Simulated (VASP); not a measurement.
# Al16CN15 (a cell with a defect) in VASP: a series of runs

Al16CN15 (a cell with a defect) is run at these levels: HSE06; tasks: single point.

Program: VASP 6.6.1. These are calculated values, not measurements. Logs are shortened: lines on timing, memory, paths and dates and some standing lists are left out, and cuts for length are marked.

### Step 1. The cell of the first run

The cell holds a defect, 32 atoms: a = 6.260 Å, b = 6.260 Å, c = 10.036 Å, α = 90.00°, β = 90.00°, γ = 120.00°.

### Step 2. Single point, HSE06

POSCAR

```
Al16CN15
1.0
    6.2604711899      0.0000000029      0.0000000000
   -3.1302355974      5.4217270887      0.0000000000
    0.0000000000      0.0000000000     10.0360139400
Al N C
16 15 1
Direct
    0.1665368238      0.3306542614      0.4987654665
    0.3307683124      0.1627385732      0.2490574754
    0.1670763742      0.3317298341      0.9967667277
    0.3328663441      0.1637878140      0.7489911504
    0.1665323076      0.8305937161      0.4987670074
    0.3331868900      0.6639500171      0.2526424004
    0.1670732446      0.8300532699      0.9967652113
    0.3331852794      0.6639504468      0.7403539168
    0.6665156230      0.3306061874      0.4955367858
    0.8343947086      0.1627362313      0.2490573905
    0.6665153528      0.3306080318      1.0003181641
    0.8333423547      0.1637865324      0.7489898977
    0.6664772843      0.8305898236      0.4987658505
    0.8343900107      0.6663586694      0.2490569227
    0.6654023194      0.8300535901      0.9967652625
    0.8333351414      0.6642518160      0.7489920093
    0.1656030694      0.3287797188      0.1883253155
    0.3304515979      0.1625809350      0.4418399248
    0.1639590472      0.3254969965      0.6961655530
    0.3355774559      0.1651426435      0.9424114205
    0.1655971975      0.8315307016      0.1883230232
    0.1639510366      0.8331696917      0.6961661507
    0.3331843521      0.6639471060      0.9384217609
    0.6665173920      0.3306072970      0.1941535556
    0.8345498550      0.1625759310      0.4418393805
    0.6665120460      0.3306030523      0.6907740441
    0.8319872920      0.1651429835      0.9424102247
    0.6683589524      0.8315326319      0.1883228426
    0.8345446573      0.6666699463      0.4418386900
    0.6716385582      0.8331697596      0.6961653772
    0.8319825800      0.6615441831      0.9424122465
    0.3331813357      0.6639492084      0.4474453092
```

INCAR.step1

```
SYSTEM = Al16CN15
PREC = Accurate
ENCUT = 520
EDIFF = 1E-5
ISMEAR = -1
SIGMA = 0.01
LREAL = Auto
LASPH = .True.
NELM = 100
ALGO = Normal
ISIF = 2
LWAVE = .True.
LCHARG = .False.
GGA = PE
NELECT = 128.0
NBANDS = 86
LUSENCCL = .False.
```

INCAR.step2

```
SYSTEM = Al16CN15
PREC = Accurate
ENCUT = 520
EDIFF = 1E-6
ISMEAR = -1
SIGMA = 0.01
LREAL = Auto
LASPH = .True.
NELM = 100
ALGO = Normal
ISIF = 2
LWAVE = .False.
LCHARG = .False.
GGA = PE
LHFCALC = .True.
HFSCREEN = 0.2079
PRECFOCK = Fast
ISTART = 1
NELECT = 128.0
NBANDS = 86
LUSENCCL = .False.
```

KPOINTS

```
Automatic mesh
0
Gamma
  1 1 1
  0 0 0
```

Potentials or basis: VASP PAW PBE potentials, release 64 (Al, N, C).

Run with:

```bash
cat potpaw_PBE.64/Al/POTCAR potpaw_PBE.64/N/POTCAR potpaw_PBE.64/C/POTCAR > POTCAR
cp INCAR.step1 INCAR
mpirun -np 1 vasp_gam > vasp.out
cp INCAR.step2 INCAR
mpirun -np 1 vasp_gam > vasp.out
```

OUTCAR:

```text
SYSTEM = Al16CN15
   PREC = Accurate
   ENCUT = 520
   EDIFF = 1E-6
   ISMEAR = -1
   LREAL = Auto
   LASPH = .True.
   NELM = 100
   ISIF = 2
   GGA = PE
   LHFCALC = .True.
   HFSCREEN = 0.2079
   PRECFOCK = Fast
   ISTART = 1
   NELECT = 128.0

 ion  position               nearest neighbor table
   1  0.167  0.331  0.499-  32 1.88  25 1.89  18 1.89  19 1.98   8 3.02   6 3.06  10 3.09   2 3.09
                            12 3.09   4 3.09  13 3.13   5 3.13   9 3.13   9 3.13   5 3.13  13 3.13
   2  0.331  0.163  0.249-  17 1.90  21 1.90  24 1.90  18 1.93   9 3.07   1 3.09   5 3.09  11 3.09
                            10 3.11  14 3.11   3 3.11   7 3.11   6 3.13   6 3.13  14 3.15  10 3.15
   3  0.167  0.332  0.997-  23 1.89  20 1.90  27 1.90  17 1.92   4 3.08  12 3.08  10 3.11   2 3.11
                            15 3.12   7 3.12  11 3.13  11 3.13   6 3.14   7 3.14  15 3.14   8 3.14
   4  0.333  0.164  0.749-  19 1.87  22 1.87  26 1.90  20 1.94   7 3.08   3 3.08   5 3.09   1 3.09
                            11 3.10   9 3.12  12 3.13  16 3.13   8 3.13   8 3.13  16 3.13  12 3.13
   5  0.167  0.831  0.499-  32 1.88  18 1.89  29 1.89  22 1.98   8 3.02   6 3.06  14 3.09   2 3.09
                             4 3.09  16 3.09   1 3.13  13 3.13   9 3.13   9 3.13  13 3.13   1 3.13
   6  0.333  0.664  0.253-  17 1.93  21 1.93  28 1.93  32 1.96  13 3.06   1 3.06   5 3.06  10 3.13
                             2 3.13  14 3.13  14 3.13   2 3.13  10 3.13  15 3.14   3 3.14   7 3.14
   7  0.167  0.830  0.997-  23 1.89  20 1.90  31 1.90  21 1.92   4 3.08  16 3.08  14 3.11   2 3.11
                             3 3.12  15 3.12  11 3.13  11 3.13   6 3.14  15 3.14   3 3.14   8 3.14
   8  0.333  0.664  0.740-  22 1.89  30 1.89  19 1.89  23 1.99  13 3.02   5 3.02   1 3.02  12 3.13
                             4 3.13  16 3.13  16 3.13   4 3.13  12 3.13   7 3.14  15 3.14   3 3.14
   9  0.667  0.331  0.496-  18 1.90  29 1.90  25 1.90  26 1.96   2 3.07  10 3.07  14 3.07  12 3.12
[... 17 lines left out ...]
  19  0.164  0.325  0.696-  12 1.87   4 1.87   8 1.89   1 1.98
  20  0.336  0.165  0.942-  11 1.89   3 1.90   7 1.90   4 1.94
  21  0.166  0.832  0.188-  14 1.90   2 1.90   7 1.92   6 1.93
  22  0.164  0.833  0.696-  16 1.87   4 1.87   8 1.89   5 1.98
[... 8 lines left out ...]
  31  0.832  0.662  0.942-  11 1.89  15 1.90   7 1.90  16 1.94
  32  0.333  0.664  0.447-   5 1.88   1 1.88  13 1.88   6 1.96

  LATTYP: Found a hexagonal cell.
 ALAT       =     6.2604711899
 C/A-ratio  =     1.6030764515

  Lattice vectors:

 A1 = (   6.2604711899,   0.0000000029,   0.0000000000)
 A2 = (  -3.1302355974,   5.4217270887,   0.0000000000)
 A3 = (   0.0000000000,   0.0000000000,  10.0360139400)

Analysis of symmetry for initial positions (statically):
=====================================================================
 Subroutine PRICEL returns:
 Original cell was already a primitive cell.

 Routine SETGRP: Setting up the symmetry group for a
 hexagonal supercell.

 Subroutine GETGRP returns: Found  1 space group operations
 (whereof  1 operations were pure point group operations)
 out of a pool of 24 trial point group operations.

The static configuration has the point symmetry C_1 .

Analysis of symmetry for dynamics (positions and initial velocities):
=====================================================================
 Subroutine PRICEL returns:
 Original cell was already a primitive cell.

 Routine SETGRP: Setting up the symmetry group for a
 hexagonal supercell.

 Subroutine GETGRP returns: Found  1 space group operations
 (whereof  1 operations were pure point group operations)
 out of a pool of 24 trial point group operations.

The dynamic configuration has the point symmetry C_1 .

 Subroutine INISYM returns: Found  1 space group operations
 (whereof  1 operations are pure point group operations),
 and found     1 'primitive' translations

----------------------------------------------------------------------------------------

                                     Primitive cell

  volume of cell :     340.6481

  direct lattice vectors                    reciprocal lattice vectors
     6.260471190  0.000000003  0.000000000     0.159732386  0.092221536 -0.000000000
    -3.130235597  5.421727089  0.000000000    -0.000000000  0.184443072  0.000000000
     0.000000000  0.000000000 10.036013940     0.000000000 -0.000000000  0.099641153

  length of vectors
     6.260471190  6.260471190 10.036013940     0.184443072  0.184443072  0.099641153

  position of ions in fractional coordinates (direct lattice)
     0.166536824  0.330654261  0.498765466
     0.330768312  0.162738573  0.249057475
     0.167076374  0.331729834  0.996766728
     0.332866344  0.163787814  0.748991150
     0.166532308  0.830593716  0.498767007
     0.333186890  0.663950017  0.252642400
[... 24 lines left out ...]
     0.831982580  0.661544183  0.942412246
     0.333181336  0.663949208  0.447445309

  ion indices of the primitive-cell ions
   primitive index   ion index
                 1           1
                 2           2
                 3           3
                 4           4
                 5           5
                 6           6
[... 24 lines left out ...]
                31          31
                32          32

----------------------------------------------------------------------------------------

 KPOINTS: Automatic mesh

Automatic generation of k-mesh.
 Grid dimensions read from file:
 generate k-points for:    1    1    1

 Generating k-lattice:

  Cartesian coordinates                     Fractional coordinates (reciprocal lattice)
     0.159732386  0.092221536 -0.000000000     1.000000000 -0.000000000  0.000000000
    -0.000000000  0.184443072  0.000000000     0.000000000  1.000000000  0.000000000
     0.000000000 -0.000000000  0.099641153     0.000000000  0.000000000  1.000000000

  Length of vectors
     0.184443072  0.184443072  0.099641153

  Shift w.r.t. Gamma in fractional coordinates (k-lattice)
     0.000000000  0.000000000  0.000000000

 Subroutine IBZKPT returns following result:
 ===========================================

 Found      1 irreducible k-points:

 Following reciprocal coordinates:
            Coordinates               Weight
  0.000000  0.000000  0.000000      1.000000
   k-points           NKPTS =      1   k-points in BZ     NKDIM =      1   number of bands    NBANDS=     86
   number of dos      NEDOS =    301   number of ions     NIONS =     32
   total plane-waves  NPLWV = 184320
   dimension x,y,z NGX =    48 NGY =   48 NGZ =   80
   dimension x,y,z NGXF=    96 NGYF=   96 NGZF=  160
   ions per type =              16  15   1
   NGX,Y,Z   is equivalent  to a cutoff of  12.75, 12.75, 13.25 a.u.
   NGXF,Y,Z  is equivalent  to a cutoff of  25.49, 25.49, 26.50 a.u.
 SYSTEM =  Al16CN15
   PREC   = accura    normal or accurate (medium, high low for compatibility)
   ISTART =      1    job   : 0-new  1-cont  2-samecut
   ICHARG =      0    charge: 1-file 2-atom 10-const
   ISPIN  =      1    spin polarized calculation?
   LNONCOLLINEAR =      F non collinear calculations
   LSORBIT =      F    spin-orbit coupling
   LASPH  =      T    aspherical Exc in radial PAW
   ENCUT  =  520.0 eV  38.22 Ry    6.18 a.u.  11.64 11.64 18.66*2*pi/ulx,y,z
   NELM   =    100;   NELMIN=  2; NELMDL=  0     # of ELM steps
   EDIFF  = 0.1E-05   stopping-criterion for ELM
   LREAL  =      T    real-space projection
   EDIFFG = 0.1E-04   stopping-criterion for IOM
   NSW    =      0    number of steps for IOM
   IBRION =     -1    ionic relax: 0-MD 1-quasi-New 2-CG
   NFREE  =      0    steps in history (QN), initial steepest desc. (CG)
   ISIF   =      2    stress and relaxation
   ISYM   =      3    0-nonsym 1-usesym 2-fastsym
   POTIM  = 0.5000    time-step for ionic-motion
   TEBEG  =    0.0;   TEEND  =   0.0 temperature during run
   PSTRESS=    0.0 pullay stress
   NELECT =     128.0000    total number of electrons
   NUPDOWN=      -1.0000    fix difference up-down
   EMIN   =  10.00;   EMAX   =-10.00  energy-range for DOS
   EFERMI =   0.00;   METHOD = LEGACY
   ISMEAR =    -1;   SIGMA  =   0.01  broadening in eV -4-tet -1-fermi 0-gaus
   EFERMI_NEDOS =   21; number of points for ismear=-14 and -15
   IALGO  =     38    algorithm
   IMIX   =      1    mixing-type and parameters
     AMIX     =   0.40;   BMIX     =  1.00
     AMIX_MAG =   1.60;   BMIX_MAG =  1.00
  volume/ion in A,a.u.               =      10.65        71.84
  Fermi-wavevector in a.u.,A,eV,Ry     =   1.181343  2.232415 18.987914  1.395572
  Thomas-Fermi vector in A             =   2.317619
   LORBIT       =      0    0 simple, 1 ext, 2 COOP (PROOUT), +10 PAW based schemes
   GGA     = PE    functional components
   LHFCALC =     T    Hartree Fock is set to
   PRECFOCK=fast      Normal, Fast or Accurate (Low or Medium for compatibility)
   ENCUT4O =  -1.0   cutoff for four orbital integrals eV
   NKREDX  =     1    reduce k-point grid by
   NKREDY  =     1    reduce k-point grid by
   NKREDZ  =     1    reduce k-point grid by
   AEXX    =    0.2500 exact exchange contribution
   HFSCREEN=    0.2079 screening length (either q_TF or 0.3 A-1)
   HFSCREENC=   0.2079 screening length for correlation (either q_TF or 0.3 A-1)
   ENCUTFOCK=  -1.0 apply spherical cutoff to Coloumb kernel
   IVDW    =     0    specifies the selected vdW correction
   LEPSILON=     F    determine dielectric tensor
   LRPA    =     F    only Hartree local field effects (RPA)
 non-spin polarized calculation
  energy-cutoff  :      520.00
  volume of cell :      340.65
 maximum number of plane-waves:      4582
 NGX is ok and might be reduce to    48
  NGX = 24; NGY = 24; NGZ = 40

 number of electron     127.9999999 magnetization

 Free energy of the ion-electron system (eV)
  ---------------------------------------------------
  ext. energy  EPLUGINS =         0.00000000
  ---------------------------------------------------
  free energy    TOTEN  =      -259.17780054 eV

  energy without entropy =     -259.17780054  energy(sigma->0) =     -259.17780054

 E-fermi :   6.5340     XC(G=0):  -8.9285

 val. band max:        6.2526718776   @ k =   0.0000   0.0000   0.0000
 cond. band min:      10.7427781817   @ k =   0.0000   0.0000   0.0000
 fundamental gap:      4.4901063041
 Fermi energy:         6.5340479441

 k-point     1 :       0.0000    0.0000    0.0000
  band No.  band energies     occupation
      1     -11.4004      2.00000
      2     -10.5047      2.00000
      3     -10.2978      2.00000
      4      -9.3954      2.00000
      5      -9.3953      2.00000
      6      -9.3120      2.00000
[... 68 lines left out ...]
     75      12.3214      0.00000
     76      12.3214      0.00000
 [bands above 76 left out]

------------------------ aborting loop because EDIFF is reached ----------------------------------------

  FORCE on cell =-STRESS in cart. coord.  units (eV):
  Direction    XX          YY          ZZ          XY          YZ          ZX
  --------------------------------------------------------------------------------------
  -------------------------------------------------------------------------------------
  Total       16.0721707     16.0402163    -17.5305239     -0.0289497     -0.0045611     -0.0019558
  in kB       75.5925834     75.4422917    -82.4516873     -0.1361597     -0.0214523     -0.0091987
  external PRESSURE =      22.8610626 kB  Pullay stress =       0.0000000 kB

 VOLUME and BASIS-vectors are now :
 -----------------------------------------------------------------------------
  energy-cutoff  :      520.00
  volume of cell :      340.65
      direct lattice vectors                 reciprocal lattice vectors
     6.260471190  0.000000003  0.000000000     0.159732386  0.092221536 -0.000000000
    -3.130235597  5.421727089  0.000000000    -0.000000000  0.184443072  0.000000000
     0.000000000  0.000000000 10.036013940     0.000000000 -0.000000000  0.099641153

 POSITION                                       TOTAL-FORCE (eV/Angst)
 -----------------------------------------------------------------------------------
      0.00757      1.79272      5.00562        -0.001208      0.003121      0.001301
      1.56136      0.88232      2.49954         0.001791      0.000358      0.007559
      0.00758      1.79855     10.00356         0.001227     -0.003392      0.008029
      1.57121      0.88801      7.51689         0.001672      0.001502      0.006535
     -1.55738      4.50325      5.00563         0.001698     -0.001206      0.000579
      0.00759      3.59976      2.53552        -0.000352     -0.000559      0.010498
[... 24 lines left out ...]
      3.13781      3.58671      9.45806         0.000209      0.001306     -0.007947
      0.00755      3.59975      4.49057        -0.002932      0.005327      0.002204
 -----------------------------------------------------------------------------------
    total drift:                               -0.005684      0.006836      0.049522

  FREE ENERGIE OF THE ION-ELECTRON SYSTEM (eV)
  ---------------------------------------------------
  free  energy   TOTEN  =      -259.1778005356 eV

  energy  without entropy=     -259.1778005356  energy(sigma->0) =     -259.17780054
```

Run time: 1.7 min. Hardware: 1 × NVIDIA H100 80GB with 1 thread of Intel Xeon Platinum 8481C at 2.70GHz (Sapphire Rapids), shared host; peak memory 1.3 GiB.

Results:

```yaml
Free_energy: -259.1778 eV
Largest_force: 0.015 eV/Å
```

Forces on the atoms (eV/Å):
```
Al  -0.001  0.003  0.001
Al   0.002  0.000  0.008
Al   0.001 -0.003  0.008
Al   0.002  0.002  0.007
Al   0.002 -0.001  0.001
Al   0.000 -0.001  0.010
Al   0.001 -0.002  0.006
Al  -0.001 -0.001  0.015
Al   0.001 -0.001  0.006
Al   0.001  0.000  0.007
Al  -0.001  0.001  0.010
Al  -0.003  0.003  0.007
Al  -0.004 -0.001  0.001
Al   0.001 -0.001  0.009
Al   0.001 -0.003  0.008
Al   0.000 -0.002  0.007
N    0.000  0.003 -0.011
N   -0.003 -0.001 -0.003
N    0.000  0.007 -0.009
N   -0.001 -0.001 -0.008
N    0.002 -0.001 -0.010
N    0.007 -0.003 -0.009
N    0.000  0.000 -0.009
N    0.000  0.000 -0.007
N    0.003 -0.002 -0.003
N    0.000  0.001 -0.004
N    0.001  0.000 -0.007
N   -0.002 -0.001 -0.011
N   -0.001  0.003 -0.003
N   -0.006 -0.004 -0.009
N    0.000  0.001 -0.008
C   -0.003  0.005  0.002
```

Levels at points of the mesh, in eV from the Fermi level:
| k point | band 62 | band 63 | band 64 | band 65 | band 66 | band 67 |
| --- | --- | --- | --- | --- | --- | --- |
| (0.00, 0.00, 0.00) | -0.57 | -0.28 | -0.28 | 4.21 | 5.13 | 5.13 |

Caveat: the k points lie up to 1.16 Å⁻¹ apart; the cell carries a net charge on a neutralising background, which shifts energy and pressure; the cell is charged against a uniform background, so pressure and absolute levels hang on convention; the PAW data sets were made with another functional, which shifts forces and pressure a little.

(Part 1 of 2 ends here.)
